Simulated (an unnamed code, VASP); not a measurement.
**TiCl3 in two plane-wave programs**

One calculation is typed for both programs; each brings its own data sets. How far apart do they land? The cell is taken from a series of runs on this material, whose earlier steps may have relaxed, scaled, displaced or heated it; both programs get it as it stands.

Method: plane waves, with VASP 6.6.1 beside it; LDA, in the unnamed code.

## (1) The starting structure

It takes space group P-31m (No. 162, trigonal). Conventional cell: a = 6.138 Å, b = 6.138 Å, c = 6.350 Å, α = 90.00°, β = 90.00°, γ = 120.00°. Nearest to Ti lie 6 Cl at 2.43 Å. Nearest to Cl lie 2 Ti at 2.43 Å. Farther neighbours and most contacts between anions are not listed.

## (2) VASP: single point, LDA, pair 1

With cell and atoms fixed, the geometry can't cause a difference; cores, projectors, grids and the points listed under the comparison can.

Lines of VASP's logs that name or quote its potential files are left out.

Input file INCAR:

```
SYSTEM = TiCl3
PREC = Accurate
ENCUT = 500
EDIFF = 1E-06
NELM = 120
ISMEAR = -1
SIGMA = 0.05
LREAL = .FALSE.
ALGO = Normal
GGA = CA
NBANDS = 41
LASPH = .TRUE.
LORBIT = 11
LWAVE = .FALSE.
LCHARG = .FALSE.
ISIF = 2
GGA_COMPAT = .FALSE.
KPAR = 2
```

Input file POSCAR:

```
TiCl3
1.0
    6.1384767305      0.0000000000      0.0000000000
   -3.0692383652      5.3160767891      0.0000000000
    0.0000000000      0.0000000000      6.3500380000
Ti Cl
2 6
Direct
    0.3333333333      0.6666666667      0.0000000000
    0.6666666667      0.3333333333      0.0000000000
    0.0000000000      0.6430400100      0.2219290000
    0.6430400100      0.0000000000      0.2219290000
    0.3569599900      0.0000000000      0.7780710000
    0.0000000000      0.3569599900      0.7780710000
    0.3569599900      0.3569599900      0.2219290000
    0.6430400100      0.6430400100      0.7780710000
```

Input file KPOINTS:

```
Automatic mesh
0
Gamma
6 6 6
0 0 0
```

PAW data sets: Ti_sv and Cl (LDA family, release 64).

Launch:

```bash
mpirun -np 2 vasp_std
```

Numbers of over 12 decimals in the logs are rounded to 6 here.

The program printed:

```text
[banner, memory and clock lines left out]
running    2 mpi-ranks, on    1 nodes
 distrk:  each k-point on    1 cores,    2 groups
 distr:  one band on    1 cores,    1 groups

 POSCAR found type information on POSCAR TiCl
 POSCAR found :  2 types and       8 ions
 LDA part: xc-table for (Slater(with rela. corr.)+CA(PZ))
 , standard interpolation
 POSCAR, INCAR and KPOINTS ok, starting setup
 FFT: planning ... GRIDC
 FFT: planning ... GRID_SOFT
 FFT: planning ... GRID
 WAVECAR not read
 entering main loop
       N       E                     dE             d eps       ncg     rms          rms(c)
DAV:   1     0.716468520962E+03    0.71647E+03   -0.30429E+04  2948   0.149E+03
DAV:   2     0.477289008285E+02   -0.66874E+03   -0.64478E+03  3377   0.402E+02
DAV:   3    -0.419332704235E+02   -0.89662E+02   -0.88806E+02  4004   0.142E+02
DAV:   4    -0.481630652463E+02   -0.62298E+01   -0.62151E+01  4507   0.340E+01
DAV:   5    -0.485945453798E+02   -0.43148E+00   -0.43142E+00  3918   0.618E+00    0.162E+01
DAV:   6    -0.434507176369E+02    0.51438E+01   -0.25594E+01  4198   0.369E+01    0.828E+00
DAV:   7    -0.432390810161E+02    0.21164E+00   -0.32681E+00  3701   0.140E+01    0.475E+00
DAV:   8    -0.431845953730E+02    0.54486E-01   -0.71230E-01  3697   0.581E+00    0.157E+00
DAV:   9    -0.431495055183E+02    0.35090E-01   -0.16273E-01  3644   0.347E+00    0.695E-01
DAV:  10    -0.431504775165E+02   -0.97200E-03   -0.93794E-03  4382   0.665E-01    0.529E-01
DAV:  11    -0.431493469275E+02    0.11306E-02   -0.43273E-03  3710   0.426E-01    0.122E-01
DAV:  12    -0.431491322093E+02    0.21472E-03   -0.84746E-04  4315   0.194E-01    0.441E-02
DAV:  13    -0.431491406692E+02   -0.84599E-05   -0.55632E-05  3363   0.547E-02    0.112E-02
DAV:  14    -0.431491402272E+02    0.44202E-06   -0.12406E-05  3124   0.167E-02    0.733E-03
DAV:  15    -0.431491405689E+02   -0.34175E-06   -0.18306E-06  2400   0.917E-03
   1 F= -.43149141E+02 E0= -.43093993E+02  d E =-.110295E+00
```

From OUTCAR (step 2):

```text
ion  position               nearest neighbor table
   1  0.333  0.667  0.000-   5 2.43   3 2.43   4 2.43   6 2.43   7 2.43   8 2.43
   2  0.667  0.333  0.000-   4 2.43   6 2.43   5 2.43   3 2.43   8 2.43   7 2.43
   3  0.000  0.643  0.222-   1 2.43   2 2.43
   4  0.643  0.000  0.222-   2 2.43   1 2.43
   5  0.357  0.000  0.778-   1 2.43   2 2.43
   6  0.000  0.357  0.778-   2 2.43   1 2.43
   7  0.357  0.357  0.222-   1 2.43   2 2.43
   8  0.643  0.643  0.778-   2 2.43   1 2.43

  LATTYP: Found a hexagonal cell.
 ALAT       =     6.1384767305
 C/A-ratio  =     1.0344647832

 Subroutine GETGRP returns: Found 12 space group operations
 (whereof 12 operations were pure point group operations)

The static configuration has the point symmetry D_3d.

 Found     34 irreducible k-points:

   k-points           NKPTS =     34   k-points in BZ     NKDIM =     34   number of bands    NBANDS=     41

   dimension x,y,z NGX =    48 NGY =   48 NGZ =   48
   dimension x,y,z NGXF=    96 NGYF=   96 NGZF=   96

   ENCUT  =  500.0 eV  36.75 Ry    6.06 a.u.  11.19 11.19 11.58*2*pi/ulx,y,z

   NELECT =      66.0000    total number of electrons

 k-points in reciprocal lattice and weights: Automatic mesh
   0.00000000  0.00000000  0.00000000       0.005
   0.16666667 -0.00000000  0.00000000       0.028
   0.33333333 -0.00000000  0.00000000       0.028
   0.50000000  0.00000000  0.00000000       0.014
   0.16666667  0.16666667  0.00000000       0.028
   0.33333333  0.16666667  0.00000000       0.056
   0.33333333  0.33333333  0.00000000       0.009
   0.00000000  0.00000000  0.16666667       0.009
   0.16666667 -0.00000000  0.16666667       0.056
[...]
0.33333333  0.16666667  0.50000000       0.056
   0.33333333  0.33333333  0.50000000       0.009

 average (electrostatic) potential at core
       1 -79.7281       2 -79.7281       3 -97.7067       4 -97.7067       5 -97.7067
       6 -97.7067       7 -97.7067       8 -97.7067

 E-fermi :   2.6776

 k-point     1 :       0.0000    0.0000    0.0000
  band No.  band energies     occupation
    ...
     28      -0.6803      2.00000
     29      -0.6803      2.00000
     30      -0.4888      2.00000
     31      -0.2592      2.00000
     32      -0.2592      2.00000
     33       2.8683      0.04317
     34       2.8683      0.04317
     35       2.8892      0.02862
     36       2.9765      0.00506
     37       3.1600      0.00013
    ...

 k-point     2 :       0.1667   -0.0000    0.0000
  band No.  band energies     occupation
    ...
     28      -0.8083      2.00000
     29      -0.7198      2.00000
     30      -0.5840      2.00000
     31      -0.3947      2.00000
     32      -0.3279      2.00000
     33       2.7742      0.25293
     34       2.8403      0.07434
     35       2.8993      0.02347
     36       3.0929      0.00049
     37       3.1367      0.00021
    ...

 k-point     3 :       0.3333   -0.0000    0.0000
  band No.  band energies     occupation
    ...
     30      -0.7371      2.00000
     31      -0.4156      2.00000
     32      -0.3172      2.00000
     33       2.6442      1.32205
     34       2.6903      0.87380
     35       2.9525      0.00815
     36       3.0852      0.00058
     37       3.2351      0.00003
     38       3.2542      0.00002
     39       4.4404      0.00000
    ...

  Total       -6.5712704     -6.5712704     -4.8019744     -0.0000000      0.0000000      0.0000000
  in kB      -50.8079574    -50.8079574    -37.1280582     -0.0000000      0.0000000      0.0000000
  external PRESSURE =     -46.2479910 kB  Pullay stress =       0.0000000 kB

  energy-cutoff  :      500.00
  volume of cell :      207.22
      direct lattice vectors                 reciprocal lattice vectors
     6.138476730  0.000000000  0.000000000     0.162906865  0.094054322  0.000000000
    -3.069238365  5.316076789  0.000000000     0.000000000  0.188108645  0.000000000
     0.000000000  0.000000000  6.350038000     0.000000000  0.000000000  0.157479373

 POSITION                                       TOTAL-FORCE (eV/Angst)
 -----------------------------------------------------------------------------------
     -0.00000      3.54405      0.00000        -0.000000      0.000000      0.000000
      3.06924      1.77203      0.00000        -0.000000      0.000000      0.000000
     -1.97364      3.41845      1.40926         0.093675     -0.162249     -0.412085
      3.94729      0.00000      1.40926        -0.187349     -0.000000     -0.412085
      2.19119      0.00000      4.94078         0.187349      0.000000      0.412085
     -1.09560      1.89763      4.94078        -0.093675      0.162249      0.412085
      1.09560      1.89763      1.40926         0.093675      0.162249     -0.412085
      1.97364      3.41845      4.94078        -0.093675     -0.162249      0.412085
 -----------------------------------------------------------------------------------
    total drift:                               -0.000000      0.000000     -0.000000

  FREE ENERGIE OF THE ION-ELECTRON SYSTEM (eV)
  ---------------------------------------------------
  free  energy   TOTEN  =       -43.1491405689 eV

  energy  without entropy=      -43.0388456917  energy(sigma->0) =      -43.09399313

 total charge
# of ion       s       p       d       tot
------------------------------------------
    1        2.160   6.137   1.809  10.106
    2        2.160   6.137   1.809  10.106
    3        1.599   3.493   0.000   5.092
    4        1.599   3.493   0.000   5.092
    5        1.599   3.493   0.000   5.092
    6        1.599   3.493   0.000   5.092
    7        1.599   3.493   0.000   5.092
    8        1.599   3.493   0.000   5.092
--------------------------------------------------
tot         13.911  33.235   3.618  50.764

[... 3 further parts left out ...]
```

This run has no spin polarisation, so a moment on Ti, if there is one, isn't seen.

## (3) the unnamed code: single point, LDA, pair 1

The unnamed code runs on its default PAW (the set named soft_2) files.

The same cell, functional (in two slightly different forms), mesh and smearing now go to the unnamed code, which takes its cutoff from its data sets.

Input file input.yaml:

```yaml
crystal:
  lattice:
    - [6.1384767305, 0.0, 0.0]
    - [-3.0692383652, 5.3160767891, 0.0]
    - [0.0, 0.0, 6.350038]
  atoms:
    - { symbol: Ti, position: [0.3333333333, 0.6666666667, 0.0] }
    - { symbol: Ti, position: [0.6666666667, 0.3333333333, 0.0] }
    - { symbol: Cl, position: [0.0, 0.64304001, 0.221929] }
    - { symbol: Cl, position: [0.64304001, 0.0, 0.221929] }
    - { symbol: Cl, position: [0.35695999, 0.0, 0.778071] }
    - { symbol: Cl, position: [0.0, 0.35695999, 0.778071] }
    - { symbol: Cl, position: [0.35695999, 0.35695999, 0.221929] }
    - { symbol: Cl, position: [0.64304001, 0.64304001, 0.778071] }
kpoints:
  mp_grid: { grid: [6, 6, 6] }
scf:
  occupations: { method: fermi_dirac, width: 0.05 }
  n_extra_bands: 12
hamiltonian:
  xc: lda
  pseudopotentials: { kind: paw }
output:
  forces: true
  stress: true
  efg: { contact_densities: true }
  dos:
    projected: true
    de: 0.05
    e_range: [-30, 12]
    nscf_kmesh: { grid: [12, 12, 10] }
```

Launch:

```bash
dft run input.yaml --threads 2 --pin off --max-ram 6144MiB --backend cpu --events-out ev --progress --plain --runs-dir out
```

The program printed:

```text
scf.n_extra_bands = 12 over 33 filled bands (N_el = 66.0): the run solves 45 bands
Engine: dft, aarch64-unknown-linux-gnu
Pseudopotentials: kind: paw
Pseudopotential: Ti, paw, valence charge 12, recommended cutoff 420 eV (normal), Ti.paw
Pseudopotential: Cl, paw, valence charge 7, recommended cutoff 420 eV (normal), Cl.paw
Functional definition: SPW92
  exchange = slater_x
  correlation = pw_c
Crystal: 8 atoms, lattice volume = 207.218 Å³
Basis set: ecut = 420 eV, 4071 PW (Γ)
Bands: 45, of which v1, the nominal top of the filled ones, is band 33 counted from 1 (32 counted from 0)
Symmetry: 12 space group operations
Space group: P-31m (ITA 162), of the structure as read, at distance tolerance 5.9e-5 Å
k-points: 34 of 216
Non-local potential: Ti, projectors of the file, l = 0: 3, l = 1: 2, l = 2: 3, l = 3: 1
Non-local potential: Cl, projectors of the file, l = 0: 2, l = 1: 2, l = 2: 2
PAW form: soft (Blöchl's): semilocal exchange-correlation on the pseudo side does not see the compensation charge
PAW frozen core: Ti, regenerated for the run's functional, and the local potential with it (the file was generated under x = pbe(κ = 0.804, μ = 0.219515), c = pbe(β = 0.066725))
PAW frozen core: Cl, regenerated for the run's functional, and the local potential with it (the file was generated under x = pbe(κ = 0.804, μ = 0.219515), c = pbe(β = 0.066725))
PAW one-centre angular grid: Ti, 590 points (default); XC on 64 Gauss nodes
PAW one-centre angular grid: Cl, 110 points (default); XC on 64 Gauss nodes
Initial density: superposition of atomic densities (neutral atoms: chi_scale 0, normalization atom), corrected by the library's trained network
Initial wavefunctions: pseudopotential atomic-orbital guess
Functional: x = slater, c = lda
SCF iter   1: F=—  HF=-11177.432475 eV  |F-HF|=—  |Δ(HF+E_count)|=         —  Δρ=7.34e-3  dr2=1.65e-1  ethr=1.77e-3  ⟨swp⟩=6.7  Hψ=6738  notcnv=0  defer=36
preconditioner: auto → LDOS  [metal: Δε(μ)=0.007 eV  Ē_g=9.153 eV  σ=0.050 eV  W_gap=0.04  n_scr=28 (ndim 8)  ℏωp=18.2 eV  f_vac=0.150  D(μ)=14.43/eV (n_scr^D=150)  β→1.0]
SCF iter   2: F=—  HF=-11177.401976 eV  |F-HF|=—  |Δ(HF+E_count)|=   3.05e-2  Δρ=3.65e-3  dr2=2.39e-2  ethr=2.49e-4  ⟨swp⟩=2.1  Hψ=2762  notcnv=0  defer=102
SCF iter   3: F=—  HF=-11177.397711 eV  |F-HF|=—  |Δ(HF+E_count)|=   4.26e-3  Δρ=1.53e-3  dr2=1.10e-2  ethr=3.62e-5  ⟨swp⟩=2.1  Hψ=2796  notcnv=0  defer=102
SCF iter   4: F=—  HF=-11177.396416 eV  |F-HF|=—  |Δ(HF+E_count)|=   1.30e-3  Δρ=1.01e-3  dr2=3.02e-3  ethr=1.67e-5  ⟨swp⟩=2.0  Hψ=2081  notcnv=0  defer=102
SCF iter   5: F=—  HF=-11177.395872 eV  |F-HF|=—  |Δ(HF+E_count)|=   5.44e-4  Δρ=3.85e-4  dr2=4.30e-4  ethr=4.57e-6  ⟨swp⟩=2.9  Hψ=2715  notcnv=0  defer=102
SCF iter   6: F=—  HF=-11177.395777 eV  |F-HF|=—  |Δ(HF+E_count)|=   9.57e-5  Δρ=1.13e-4  dr2=2.22e-5  ethr=6.52e-7  ⟨swp⟩=2.0  Hψ=2082  notcnv=0  defer=102
SCF iter   7: F=—  HF=-11177.395837 eV  |F-HF|=—  |Δ(HF+E_count)|=   6.01e-5  Δρ=1.82e-5  dr2=6.49e-7  ethr=3.37e-8  ⟨swp⟩=2.1  Hψ=2076  notcnv=0  defer=102
SCF iter   8: F=-11177.395837 eV  HF=-11177.395837 eV  |F-HF|=3.58e-8  |Δ(HF+E_count)|=   4.52e-8  Δρ=7.38e-6  dr2=6.74e-8  ethr=1.52e-10  ⟨swp⟩=11.9  Hψ=7095  notcnv=0
SCF 1 converged in 8 iterations: F = -11177.395837 eV  dr2 = 6.74e-8
  greatest PAW one-centre occupation: 0.999 electrons in one spin orbital (limit 2), on the Ti atom at site 1 (counted from 0), in its partial waves of l = 0
NSCF: frozen V_eff on 162 k-points
SCF converged after 8 iterations
Free energy (F): -11177.395837 eV
Harris-Foulkes:  -11177.395837 eV  (|F-HF|=3.58e-8)
Internal energy: -11177.285871 eV  (E = F + TS)
E sigma→0 (E₀):  -11177.340854 eV
Entropy (-TS):   -0.109966 eV (-13.746 meV/atom)
Fermi energy:    4.347467 eV
--- Per-component energies (eV) ---
  E_band       = -709.405212
  E_kinetic    = 1501.394788
  E_local      = -5185.472612  (includes V_loc(G=0)·N_el)
  E_nonlocal   = 204.056873
  E_hartree    = 2032.693915
  E_xc         = -824.415549
  E_vxc        = -966.240124  (∫ρ·V_xc dr)
  E_paw        = -5746.997501  (= ΣΔE_a)
  E_vpaw       = -328.535036  (= ΣTr[D̂ρ^β])
  E_aug_tail   = 0.000807  (compensation charges beyond the density's cutoff)
  E_ewald      = -3160.341442
  E_core_change = 1.794851  (= ΣΔE_core)
  E_smearing   = -0.109966  (= −TS)
  E_closure    = -0.000000  (closes the sum)
  Σ components = -11177.395837   (vs F -11177.395837, Δ=0.00e0)
--- Forces (eV/Å), atoms counted from 1 ---
  atom   1  Ti     0.00000000     0.00000000     0.00000000
  atom   2  Ti     0.00000000     0.00000000    -0.00000000
  atom   3  Cl     0.09932114    -0.17202927    -0.42825329
  atom   4  Cl    -0.19864229     0.00000000    -0.42825329
  atom   5  Cl     0.19864229    -0.00000000     0.42825329
  atom   6  Cl    -0.09932114     0.17202927     0.42825329
  atom   7  Cl     0.09932114     0.17202927    -0.42825329
  atom   8  Cl    -0.09932114    -0.17202927     0.42825329
  max |Σ_I F_I| component: 1.11e-16 eV/Å
--- Stress (GPa, compression-positive) ---
       -5.100053       0.000000      -0.000000
        0.000000      -5.100053       0.000000
       -0.000000       0.000000      -3.729569
  P = ⅓ Tr σ = -4.6432 GPa (-46.432 kbar)
--- PAW observables at the nuclei: V_zz in 10²¹ V/m², potentials from the cell's mean, atoms counted from 1 ---
  atom   1  Ti V_zz =    -1.870745   η = 0.0000   by run symmetry: allowed
            electrostatic potential = -2520.577547 V   contact ρ = 56416.787068 e/Å³
  atom   2  Ti V_zz =    -1.870745   η = 0.0000   by run symmetry: allowed
            electrostatic potential = -2520.577547 V   contact ρ = 56416.787068 e/Å³
  atom   3  Cl V_zz =    -6.676628   η = 0.4171   by run symmetry: allowed
            electrostatic potential = -1772.684182 V   contact ρ = 23906.654608 e/Å³
  atom   4  Cl V_zz =    -6.676628   η = 0.4171   by run symmetry: allowed
            electrostatic potential = -1772.684182 V   contact ρ = 23906.654608 e/Å³
  atom   5  Cl V_zz =    -6.676628   η = 0.4171   by run symmetry: allowed
            electrostatic potential = -1772.684182 V   contact ρ = 23906.654608 e/Å³
  atom   6  Cl V_zz =    -6.676628   η = 0.4171   by run symmetry: allowed
            electrostatic potential = -1772.684182 V   contact ρ = 23906.654608 e/Å³
  atom   7  Cl V_zz =    -6.676628   η = 0.4171   by run symmetry: allowed
            electrostatic potential = -1772.684182 V   contact ρ = 23906.654608 e/Å³
  atom   8  Cl V_zz =    -6.676628   η = 0.4171   by run symmetry: allowed
            electrostatic potential = -1772.684182 V   contact ρ = 23906.654608 e/Å³
--- Band table (eV; the first three rows and the last of 34) ---
  k-point 0: bands = [... 29 lower, 1.1822, 1.4096, 1.4096, 4.5395, 4.5395, 4.5585, 4.6459, 4.8333, ... 8 higher]
  k-point 1: bands = [... 29 lower, 1.0557, 1.4048, 1.4048, 4.5294, 4.5294, 4.5966, 4.6490, 4.8151, ... 8 higher]
  k-point 2: bands = [... 29 lower, 1.1729, 1.3951, 1.3951, 4.5101, 4.5101, 4.6551, 4.6581, 4.7771, ... 8 higher]
  k-point 33: bands = [... 29 lower, 0.8140, 1.2343, 1.2343, 4.3099, 4.3099, 4.5158, 4.6422, 4.9647, ... 8 higher]
```

The job ended after 40 s (2 threads of Arm Neoverse V2, shared host; peak memory 0.89 GiB).

## (4) Differences

Known differences besides the potentials themselves: the two LDA forms differ slightly; the cutoff is 420 eV in the unnamed code and 500 eV in VASP; VASP's log shows a relativistic correction to its local exchange, the unnamed code's none. Total energies have different zeros and are not compared.

Compared:

```csv
quantity,unnamed code,VASP,difference
pressure (GPa),-4.64,-4.62,-0.02
```

Forces (eV/Å; atoms numbered as in POSCAR):

```csv
atom,"unnamed code x, y, z","VASP x, y, z"
Ti1,"0.000, 0.000, 0.000","0.000, 0.000, 0.000"
Ti2,"0.000, 0.000, 0.000","0.000, 0.000, 0.000"
Cl3,"0.099, -0.172, -0.428","0.094, -0.162, -0.412"
Cl4,"-0.199, 0.000, -0.428","-0.187, 0.000, -0.412"
Cl5,"0.199, 0.000, 0.428","0.187, 0.000, 0.412"
Cl6,"-0.099, 0.172, 0.428","-0.094, 0.162, 0.412"
Cl7,"0.099, 0.172, -0.428","0.094, 0.162, -0.412"
Cl8,"-0.099, -0.172, 0.428","-0.094, -0.162, 0.412"
```

The forces differ by 9.9 meV/Å r.m.s., which is 4.4 % of the r.m.s. force of 0.226 eV/Å (both taken over all components).

(Continued in part 2 of 2.)

[Lines on the potential files, build, host, timing and source positions are cut from VASP's logs without a mark.]

[Logs are printed without paths, hosts, clocks, repeated set-up lines and the standing remarks that a program may print on its own settings, such as how far it seeks lower states.]

[Hosts, paths, dates, database ids (printed as entryN), source tags and the programs' standing remarks are cut or masked in the printed files.]

[VASP runs that did not converge can be left out without a line of their own.]
